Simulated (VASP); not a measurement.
# YF3 (Pnma) in VASP: single point with r2SCAN

Aim: the single point of YF3 with r2SCAN.

Everything below comes from runs of VASP 6.6.1. Logs are shortened: lines on timing, memory, paths and dates and some standing lists are left out, and cuts for length are marked.

### 1 The cell of the first run

The structure is orthorhombic, space group Pnma (No. 62). Conventional cell: a = 6.377 Å, b = 6.863 Å, c = 4.376 Å, α = 90.00°, β = 90.00°, γ = 90.00°. Y (site symmetry m) has 9 F at 2.29 to 2.50 Å within 3.0 Å. Within 3.0 Å of F (site symmetry m) lie 3 Y at 2.29 to 2.50 Å and 10 F at 2.58 to 2.93 Å. Within 3.0 Å of F (site symmetry 1) lie 3 Y at 2.29 to 2.30 Å and 9 F at 2.51 to 2.93 Å.

### 2 Single point, r2SCAN

POSCAR reads:

```
YF3
1.0
    6.3766584160      0.0000000000      0.0000000000
    0.0000000000      6.8625728461      0.0000000000
    0.0000000000      0.0000000000      4.3764461270
Y F
4 12
Direct
    0.3689025504      0.2500000000      0.0620199308
    0.1310974496      0.7500000000      0.5620199308
    0.8689025504      0.2500000000      0.4379800692
    0.6310974496      0.7500000000      0.9379800692
    0.5225745520      0.2500000000      0.5881865707
    0.9774254480      0.7500000000      0.0881865707
    0.0225745520      0.2500000000      0.9118134293
    0.4774254480      0.7500000000      0.4118134293
    0.1653067256      0.0631911996      0.3796969095
    0.3346932744      0.9368088004      0.8796969095
    0.6653067256      0.4368088004      0.1203030905
    0.8346932744      0.5631911996      0.6203030905
    0.8346932744      0.9368088004      0.6203030905
    0.6653067256      0.0631911996      0.1203030905
    0.3346932744      0.5631911996      0.8796969095
    0.1653067256      0.4368088004      0.3796969095
```

INCAR.step1 reads:

```
PREC = Accurate ; ENCUT = 520
ISMEAR = 0 ; SIGMA = 0.02
LREAL = Auto ; LASPH = T
NELM = 100 ; NBANDS = 78
GGA = PE ; ALGO = Normal
EDIFF = 1E-4 ; LWAVE = T
LCHARG = F
```

INCAR.step2 reads:

```
PREC = Accurate ; ENCUT = 520
EDIFF = 1E-6 ; ISMEAR = 0
SIGMA = 0.02 ; LREAL = Auto
LASPH = T ; NELM = 100
ALGO = Normal ; ISIF = 2
LWAVE = F ; LCHARG = F
METAGGA = R2SCAN ; LMIXTAU = T
NBANDS = 78 ; ISTART = 1
```

KPOINTS reads:

```
regular mesh
0
Gamma
  4 4 6
```

Potentials or basis: VASP PAW PBE potentials, release 64 (Y_sv, F).

Run with:

```
$ cat potpaw_PBE.64/Y_sv/POTCAR potpaw_PBE.64/F/POTCAR > POTCAR
$ cp INCAR.step1 INCAR
$ mpirun -np 1 vasp_std > vasp.out
$ cp INCAR.step2 INCAR
$ mpirun -np 1 vasp_std > vasp.out
```

OUTCAR:

```text
PREC = Accurate
   ENCUT = 520
   EDIFF = 1E-6
   ISMEAR = 0
   LREAL = Auto
   LASPH = T
   NELM = 100
   ISIF = 2
   METAGGA = R2SCAN
   ISTART = 1

 ion  position               nearest neighbor table
   1  0.369  0.250  0.062-   5 2.29   9 2.29  16 2.29  14 2.30  11 2.30  15 2.30  10 2.30   7 2.30
                             5 2.50   3 3.59   3 3.59   4 3.86   4 3.86   3 4.20   3 4.20   2 4.34
   2  0.131  0.750  0.562-   6 2.29  10 2.29  15 2.29  13 2.30  12 2.30   9 2.30  16 2.30   8 2.30
                             6 2.50   4 3.59   4 3.59   3 3.86   3 3.86   4 4.20   4 4.20   1 4.34
   3  0.869  0.250  0.438-   7 2.29  11 2.29  14 2.29   9 2.30  16 2.30  12 2.30  13 2.30   5 2.30
                             7 2.50   1 3.59   1 3.59   2 3.86   2 3.86   1 4.20   1 4.20   4 4.34
   4  0.631  0.750  0.938-   8 2.29  12 2.29  13 2.29  10 2.30  15 2.30  14 2.30  11 2.30   6 2.30
                             8 2.50   2 3.59   2 3.59   1 3.86   1 3.86   2 4.20   2 4.20   3 4.34
   5  0.523  0.250  0.588-   1 2.29   3 2.30   1 2.50
   6  0.977  0.750  0.088-   2 2.29   4 2.30   2 2.50
   7  0.023  0.250  0.912-   3 2.29   1 2.30   3 2.50
   8  0.477  0.750  0.412-   4 2.29   2 2.30   4 2.50
   9  0.165  0.063  0.380-   1 2.29   3 2.30   2 2.30
  10  0.335  0.937  0.880-   2 2.29   4 2.30   1 2.30
  11  0.665  0.437  0.120-   3 2.29   1 2.30   4 2.30
  12  0.835  0.563  0.620-   4 2.29   2 2.30   3 2.30
  13  0.835  0.937  0.620-   4 2.29   2 2.30   3 2.30
  14  0.665  0.063  0.120-   3 2.29   1 2.30   4 2.30
  15  0.335  0.563  0.880-   2 2.29   4 2.30   1 2.30
  16  0.165  0.437  0.380-   1 2.29   3 2.30   2 2.30

  LATTYP: Found a simple orthorhombic cell.
 ALAT       =     4.3764461270
 B/A-ratio  =     1.4570403087
 C/A-ratio  =     1.5680697641

  Lattice vectors:

 A1 = (   0.0000000000,   0.0000000000,   4.3764461270)
 A2 = (   6.3766584160,   0.0000000000,   0.0000000000)
 A3 = (   0.0000000000,   6.8625728461,   0.0000000000)

Analysis of symmetry for initial positions (statically):
=====================================================================
 Subroutine PRICEL returns:
 Original cell was already a primitive cell.

 Routine SETGRP: Setting up the symmetry group for a
 simple orthorhombic supercell.

 Subroutine GETGRP returns: Found  8 space group operations
 (whereof  2 operations were pure point group operations)
 out of a pool of  8 trial point group operations.

The static configuration has the point symmetry S_2 .
 The point group associated with its full space group is D_2h.

Analysis of symmetry for dynamics (positions and initial velocities):
=====================================================================
 Subroutine PRICEL returns:
[... 148 lines left out ...]
   PSTRESS=    0.0 pullay stress
   NELECT =     128.0000    total number of electrons
   NUPDOWN=      -1.0000    fix difference up-down
   EMIN   =  10.00;   EMAX   =-10.00  energy-range for DOS
   EFERMI =   0.00;   METHOD = LEGACY
   ISMEAR =     0;   SIGMA  =   0.02  broadening in eV -4-tet -1-fermi 0-gaus
   EFERMI_NEDOS =   21; number of points for ismear=-14 and -15
   IALGO  =     38    algorithm
   IMIX   =      4    mixing-type and parameters
     AMIX     =   0.40;   BMIX     =  1.00
     AMIX_MAG =   1.60;   BMIX_MAG =  1.00
  volume/ion in A,a.u.               =      11.97        80.78
  Fermi-wavevector in a.u.,A,eV,Ry     =   1.431345  2.704849 27.874906  2.048748
  Thomas-Fermi vector in A             =   2.551091
   LORBIT       =      0    0 simple, 1 ext, 2 COOP (PROOUT), +10 PAW based schemes
   METAGGA = R2SCAN    functional components
   LHFCALC =     F    Hartree Fock is set to
   AEXX    =    0.0000 exact exchange contribution
   IVDW    =     0    specifies the selected vdW correction
   LEPSILON=     F    determine dielectric tensor
   LRPA    =     F    only Hartree local field effects (RPA)
 non-spin polarized calculation
 Gauss-broadening in eV      SIGMA  =   0.02
  energy-cutoff  :      520.00
  volume of cell :      191.51
 maximum number of plane-waves:      5196
 NGX is ok and might be reduce to    48
   NGX = 23   NGY = 25   NGZ = 17

 number of electron     128.0000010 magnetization

 Free energy of the ion-electron system (eV)
  ---------------------------------------------------
  ext. energy  EPLUGINS =         0.00000000
  ---------------------------------------------------
  free energy    TOTEN  =      -190.21814994 eV

  energy without entropy =     -190.21814994  energy(sigma->0) =     -190.21814994

 E-fermi :  -0.7280     XC(G=0): -11.1967

 val. band max:       -0.9194758140   @ k =   0.0000   0.0000   0.5000
 cond. band min:       7.7464842233   @ k =   0.0000   0.0000   0.5000
 fundamental gap:      8.6659600373
 Fermi energy:        -0.7279656807

 k-point     1 :       0.0000    0.0000    0.0000
  band No.  band energies     occupation
      1     -40.6996      2.00000
      2     -40.6695      2.00000
      3     -40.6452      2.00000
      4     -40.6375      2.00000
      5     -23.4130      2.00000
      6     -23.2491      2.00000
[... 1885 lines left out ...]
     75       9.2504      0.00000
     76       9.2504      0.00000

 [... further k-points ...]

 [bands above 76 left out]

------------------------ aborting loop because EDIFF is reached ----------------------------------------

  FORCE on cell =-STRESS in cart. coord.  units (eV):
  Direction    XX          YY          ZZ          XY          YZ          ZX
  --------------------------------------------------------------------------------------
  -------------------------------------------------------------------------------------
  Total       -0.0140609     -0.1099377     -0.2085676      0.0000000      0.0000000      0.0000000
  in kB       -0.1176313     -0.9197198     -1.7448401      0.0000000      0.0000000      0.0000000
  external PRESSURE =      -0.9273971 kB  Pullay stress =       0.0000000 kB

 VOLUME and BASIS-vectors are now :
 -----------------------------------------------------------------------------
  energy-cutoff  :      520.00
  volume of cell :      191.51
      direct lattice vectors                 reciprocal lattice vectors
     6.376658416  0.000000000  0.000000000     0.156821949  0.000000000  0.000000000
     0.000000000  6.862572846  0.000000000     0.000000000  0.145717943  0.000000000
     0.000000000  0.000000000  4.376446127     0.000000000  0.000000000  0.228495901

 POSITION                                       TOTAL-FORCE (eV/Angst)
 -----------------------------------------------------------------------------------
      2.35237      1.71564      0.27143        -0.007404      0.000000     -0.006129
      0.83596      5.14693      2.45965         0.007404      0.000000     -0.006129
      5.54069      1.71564      1.91680        -0.007404      0.000000      0.006129
      4.02429      5.14693      4.10502         0.007404      0.000000      0.006129
      3.33228      1.71564      2.57417        -0.003589      0.000000      0.002135
      6.23271      5.14693      0.38594         0.003589      0.000000      0.002135
[... 8 lines left out ...]
      2.13422      3.86494      3.84995        -0.006855     -0.002573      0.003719
      1.05410      2.99763      1.66172         0.006855      0.002573      0.003719
 -----------------------------------------------------------------------------------
    total drift:                                0.000000      0.000000     -0.000000

  FREE ENERGIE OF THE ION-ELECTRON SYSTEM (eV)
  ---------------------------------------------------
  free  energy   TOTEN  =      -190.2181499388 eV

  energy  without entropy=     -190.2181499388  energy(sigma->0) =     -190.21814994
```

OUTCAR.step1:

```text
PREC = Accurate
   ENCUT = 520
   ISMEAR = 0
   LREAL = Auto
   LASPH = T
[... 2174 lines left out ...]
      3.33228      1.71564      2.57417        -0.005985     -0.000000      0.017285
      6.23271      5.14693      0.38594         0.005985     -0.000000      0.017285
[... 8 lines left out ...]
      2.13422      3.86494      3.84995        -0.015327     -0.013584      0.002644
      1.05410      2.99763      1.66172         0.015327      0.013584      0.002644
 -----------------------------------------------------------------------------------
    total drift:                                0.000000      0.000000     -0.000000

  FREE ENERGIE OF THE ION-ELECTRON SYSTEM (eV)
  ---------------------------------------------------
  free  energy   TOTEN  =      -113.3615046661 eV

  energy  without entropy=     -113.3615046661  energy(sigma->0) =     -113.36150467
```

OSZICAR.step1:

```text
N       E                     dE             d eps       ncg     rms          rms(c)
DAV:   1     0.105000950608E+04    0.10500E+04   -0.73577E+04  5640   0.169E+03
DAV:   2    -0.473757645993E+02   -0.10974E+04   -0.10630E+04  6720   0.439E+02
DAV:   3    -0.121233763697E+03   -0.73858E+02   -0.73595E+02  6758   0.109E+02
DAV:   4    -0.126506158324E+03   -0.52724E+01   -0.52670E+01  9248   0.187E+01
DAV:   5    -0.126578268496E+03   -0.72110E-01   -0.72095E-01  6800   0.286E+00    0.575E+01
DAV:   6    -0.113545137051E+03    0.13033E+02   -0.52282E+01  6278   0.281E+01    0.507E+01
DAV:   7    -0.113407240806E+03    0.13790E+00   -0.54141E+00  8416   0.715E+00    0.335E+01
DAV:   8    -0.113410349497E+03   -0.31087E-02   -0.12206E+00  6306   0.507E+00    0.461E+00
DAV:   9    -0.113359387353E+03    0.50962E-01   -0.46499E-01  6664   0.277E+00    0.110E+00
DAV:  10    -0.113360854033E+03   -0.14667E-02   -0.36167E-02  6896   0.853E-01    0.259E-01
DAV:  11    -0.113361328095E+03   -0.47406E-03   -0.31123E-03  7112   0.250E-01    0.264E-01
DAV:  12    -0.113361572470E+03   -0.24438E-03   -0.13406E-03  6228   0.205E-01    0.850E-02
DAV:  13    -0.113361504666E+03    0.67804E-04   -0.29457E-04  4696   0.122E-01
   1 F= -.11336150E+03 E0= -.11336150E+03  d E =-.593197E-60
```

It took 82 min on 1 thread of Oxide Virtual Turin-like, shared host; peak memory 0.5 GiB.

What came out:

```
Free energy            : -190.2181 eV
Pressure               : -0.1 GPa
Largest force          : 0.010 eV/Å
Band gap on the k mesh : 8.67 eV
```

Forces on the atoms (eV/Å):
```
Y   -0.007  0.000 -0.006
Y    0.007  0.000 -0.006
Y   -0.007  0.000  0.006
Y    0.007  0.000  0.006
F   -0.004  0.000  0.002
F    0.004  0.000  0.002
F   -0.004  0.000 -0.002
F    0.004  0.000 -0.002
F    0.007 -0.003  0.004
F   -0.007  0.003  0.004
F    0.007  0.003 -0.004
F   -0.007 -0.003 -0.004
F   -0.007  0.003 -0.004
F    0.007 -0.003 -0.004
F   -0.007 -0.003  0.004
F    0.007  0.003  0.004
```

Stress tensor (GPa, compression positive):
```
-0.01  0.00  0.00
 0.00 -0.09  0.00
 0.00  0.00 -0.17
```

Caveat: the PAW data sets were made with another functional, which shifts forces and pressure a little. A k mesh can miss the band edges.
